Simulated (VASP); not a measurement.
# CrCl3 (R-3) in VASP: single point with LDA+U

Aim: the single point of CrCl3 with LDA+U.

Everything below comes from runs of VASP 6.6.1. Logs are shortened: lines on timing, memory, paths and dates and some standing lists are left out, and cuts for length are marked.

### 1 The cell of the first run

It takes space group R-3 (No. 148, trigonal). The conventional cell has a = 5.863 Å, b = 5.863 Å, c = 16.812 Å, α = 90.00°, β = 90.00°, γ = 120.00°. Cr (site symmetry 3) has 6 Cl at 2.32 Å within 3.1 Å. Cl (site symmetry 1) has 2 Cr at 2.32 Å and 12 Cl at 3.18 to 3.59 Å within 3.6 Å.

### 2 Single point, LDA+U, collinear spin, antiferromagnetic start

INCAR reads:

```
  PREC = Accurate
  ENCUT = 520
  EDIFF = 1E-6
  ISMEAR = 0
  SIGMA = 0.02
  LREAL = False
  LASPH = True
  NELM = 150
  ALGO = Normal
  ISIF = 2
  LWAVE = False
  LCHARG = False
  ISPIN = 2
  MAGMOM = 3 -3 0 0 0 0 0 0
  LORBIT = 11
  LMAXMIX = 4
  LDAU = True
  LDAUTYPE = 2
  LDAUL = 2 -1
  LDAUU = 3.7 0
  LDAUJ = 0 0
  LDAUPRINT = 1
  NBANDS = 47
```

KPOINTS reads:

```
regular mesh
0
Gamma
  6 6 6
```

POSCAR reads:

```
CrCl3
1.0
    2.9313360949      1.6924076835      5.6041039150
   -2.9313360949      1.6924076835      5.6041039150
    0.0000000000     -3.3848153669      5.6041039150
Cr Cl
2 6
Direct
    0.3335420257      0.3335420257      0.3335420257
    0.6664579741      0.6664579741      0.6664579741
    0.7287172881      0.0782000336      0.4300676614
    0.9217999667      0.5699323393      0.2712827109
    0.0782000336      0.4300676614      0.7287172881
    0.5699323393      0.2712827109      0.9217999667
    0.2712827109      0.9217999667      0.5699323393
    0.4300676614      0.7287172881      0.0782000336
```

Potentials or basis: VASP PAW LDA potentials, release 64 (Cr_pv, Cl).

Command:

```bash
$ cat potpaw_LDA.64/Cr_pv/POTCAR potpaw_LDA.64/Cl/POTCAR > POTCAR
$ mpirun -np 1 vasp_std > vasp.out
```

OUTCAR:

```text
PREC = Accurate
   ENCUT = 520
   EDIFF = 1E-6
   ISMEAR = 0
   LREAL = False
   LASPH = True
   NELM = 150
   ISIF = 2
   ISPIN = 2
   LORBIT = 11

 ion  position               nearest neighbor table
   1  0.334  0.334  0.334-   6 2.32   7 2.32   4 2.32   5 2.32   8 2.32   3 2.32
   2  0.666  0.666  0.666-   8 2.32   3 2.32   5 2.32   4 2.32   6 2.32   7 2.32
   3  0.729  0.078  0.430-   2 2.32   1 2.32
   4  0.922  0.570  0.271-   1 2.32   2 2.32
   5  0.078  0.430  0.729-   2 2.32   1 2.32
   6  0.570  0.271  0.922-   1 2.32   2 2.32
   7  0.271  0.922  0.570-   1 2.32   2 2.32
   8  0.430  0.729  0.078-   2 2.32   1 2.32

  LATTYP: Found a trigonal (rhomboedric) cell.
 ALAT       =     6.5469806597
 COS(alpha) =     0.5990602538

  Lattice vectors:

 A1 = (   2.9313360949,   1.6924076835,   5.6041039150)
 A2 = (  -2.9313360949,   1.6924076835,   5.6041039150)
 A3 = (   0.0000000000,  -3.3848153669,   5.6041039150)

Analysis of symmetry for initial positions (statically):
=====================================================================
 Subroutine PRICEL returns:
 Original cell was already a primitive cell.

 Routine SETGRP: Setting up the symmetry group for a
 trigonal (rhombohedral) supercell.

 Subroutine GETGRP returns: Found  6 space group operations
 (whereof  6 operations were pure point group operations)
 out of a pool of 12 trial point group operations.

The static configuration has the point symmetry S_6 .

Analysis of symmetry for dynamics (positions and initial velocities):
=====================================================================
 Subroutine PRICEL returns:
 Original cell was already a primitive cell.

 Routine SETGRP: Setting up the symmetry group for a
 trigonal (rhombohedral) supercell.

 Subroutine GETGRP returns: Found  6 space group operations
 (whereof  6 operations were pure point group operations)
 out of a pool of 12 trial point group operations.

The dynamic configuration has the point symmetry S_6 .

Analysis of structural, dynamic, and magnetic symmetry:
=====================================================================
 Subroutine PRICEL returns:
 Original cell was already a primitive cell.

 Routine SETGRP: Setting up the symmetry group for a
 trigonal (rhombohedral) supercell.

 Subroutine GETGRP returns: Found  6 space group operations
 (whereof  6 operations were pure point group operations)
[... 223 lines left out ...]
  o =  0.9309  v =  0.0000  0.0000  0.0000  0.0000  0.0000 -0.4814 -0.3404 -0.0000 -0.4684  0.6580      0.0000  0.0000  0.0000  0.0000  0.0000  0.0000  0.0000  0.0000  0.0000  0.0000

 number of electron      65.9999994 magnetization      -0.0000000

 Free energy of the ion-electron system (eV)
  ---------------------------------------------------
  ext. energy  EPLUGINS =         0.00000000
  ---------------------------------------------------
  free energy    TOTEN  =       -38.63373565 eV

  energy without entropy =      -38.63373565  energy(sigma->0) =      -38.63373565

 E-fermi :   1.8502     XC(G=0):  -9.8311

 val. band max:        1.7484898813   @ k =   0.5000  -0.0000  -0.1667
 cond. band min:       4.4219855490   @ k =   0.5000  -0.1667  -0.3333
 fundamental gap:      2.6734956677
 Fermi energy:         1.8502465238

 spin component 1

 k-point     1 :       0.0000    0.0000    0.0000
  band No.  band energies     occupation
      1     -41.3522      1.00000
      2     -41.3522      1.00000
      3     -41.3430      1.00000
      4     -38.5891      1.00000
      5     -38.5891      1.00000
      6     -38.5764      1.00000
[... 2297 lines left out ...]
     44      10.4769      0.00000
     45      10.6570      0.00000

 [... further k-points ...]

 [bands above 45 left out]

------------------------ aborting loop because EDIFF is reached ----------------------------------------

  FORCE on cell =-STRESS in cart. coord.  units (eV):
  Direction    XX          YY          ZZ          XY          YZ          ZX
  --------------------------------------------------------------------------------------
  -------------------------------------------------------------------------------------
  Total        0.4352658      0.4352658      0.5237218     -0.0000000      0.0000000     -0.0000000
  in kB        4.1805857      4.1805857      5.0301762     -0.0000001      0.0000000     -0.0000000
  external PRESSURE =       4.4637825 kB  Pullay stress =       0.0000000 kB

 VOLUME and BASIS-vectors are now :
 -----------------------------------------------------------------------------
  energy-cutoff  :      520.00
  volume of cell :      166.81
      direct lattice vectors                 reciprocal lattice vectors
     2.931336095  1.692407683  5.604103915     0.170570683  0.098479030  0.059480220
    -2.931336095  1.692407683  5.604103915    -0.170570683  0.098479030  0.059480220
     0.000000000 -3.384815367  5.604103915     0.000000000 -0.196958060  0.059480220

 POSITION                                       TOTAL-FORCE (eV/Angst)
 -----------------------------------------------------------------------------------
      0.00000      0.00000      5.60761        -0.000000      0.000000      0.000936
      0.00000      0.00000     11.20470        -0.000000     -0.000000     -0.000936
      1.90688     -0.09007      6.93219         0.014236      0.028383      0.059501
      1.03144      1.60638      9.88012        -0.017462      0.026520     -0.059501
     -1.03144     -1.60638      6.93219         0.017462     -0.026520      0.059501
      0.87544     -1.69644      9.88012         0.031698      0.001862     -0.059501
     -1.90688      0.09007      9.88012        -0.014236     -0.028383     -0.059501
     -0.87544      1.69644      6.93219        -0.031698     -0.001862      0.059501
 -----------------------------------------------------------------------------------
    total drift:                                0.000000     -0.000000      0.000001

  FREE ENERGIE OF THE ION-ELECTRON SYSTEM (eV)
  ---------------------------------------------------
  free  energy   TOTEN  =       -38.6337356510 eV

  energy  without entropy=      -38.6337356510  energy(sigma->0) =      -38.63373565

 total charge

# of ion       s       p       d       tot
------------------------------------------
    1        0.286   6.306   4.013  10.605
    2        0.286   6.306   4.013  10.605
    3        1.601   3.509   0.000   5.110
    4        1.601   3.509   0.000   5.110
    5        1.601   3.509   0.000   5.110
    6        1.601   3.509   0.000   5.110
    7        1.601   3.509   0.000   5.110
    8        1.601   3.509   0.000   5.110
--------------------------------------------------
tot         10.175  33.667   8.026  51.868

 magnetization (x)

# of ion       s       p       d       tot
------------------------------------------
    1        0.017   0.020   2.908   2.945
    2       -0.017  -0.020  -2.908  -2.945
    3       -0.000   0.000   0.000   0.000
    4        0.000  -0.000   0.000  -0.000
    5       -0.000   0.000   0.000   0.000
    6        0.000  -0.000   0.000  -0.000
    7        0.000  -0.000   0.000  -0.000
    8       -0.000   0.000   0.000   0.000
--------------------------------------------------
tot          0.000   0.000   0.000   0.000
```

Run time: 9.8 min. Hardware: 1 thread of AMD EPYC 9R45 (Zen 5), shared host; peak memory 0.54 GiB.

What came out:

* Free energy: -38.6337 eV
* Pressure: 0.4 GPa
* Largest force: 0.067 eV/Å
* Band gap on the k mesh: 2.67 eV (least direct gap 2.71 eV)
* Net moment: 0.00 μB per cell
* Site moments: Cr +2.94, -2.94; Cl +0.00, -0.00 (each value once) μB
* Valence electrons inside the program's atomic spheres: Cr 10.61; Cl 5.11

Forces on the atoms (eV/Å):
```
Cr   0.000  0.000  0.001
Cr   0.000  0.000 -0.001
Cl   0.014  0.028  0.060
Cl  -0.017  0.027 -0.060
Cl   0.017 -0.027  0.060
Cl   0.032  0.002 -0.060
Cl  -0.014 -0.028 -0.060
Cl  -0.032 -0.002  0.060
```

Eigenvalues of the final occupation matrices:
```tsv
site	spin	trace	eigenvalues
site 1 d	1	3.48	0.34 0.34 0.93 0.93 0.93
site 1 d	2	0.56	0.04 0.05 0.05 0.21 0.21
site 2 d	1	0.56	0.04 0.05 0.05 0.21 0.21
site 2 d	2	3.48	0.34 0.34 0.93 0.93 0.93
```
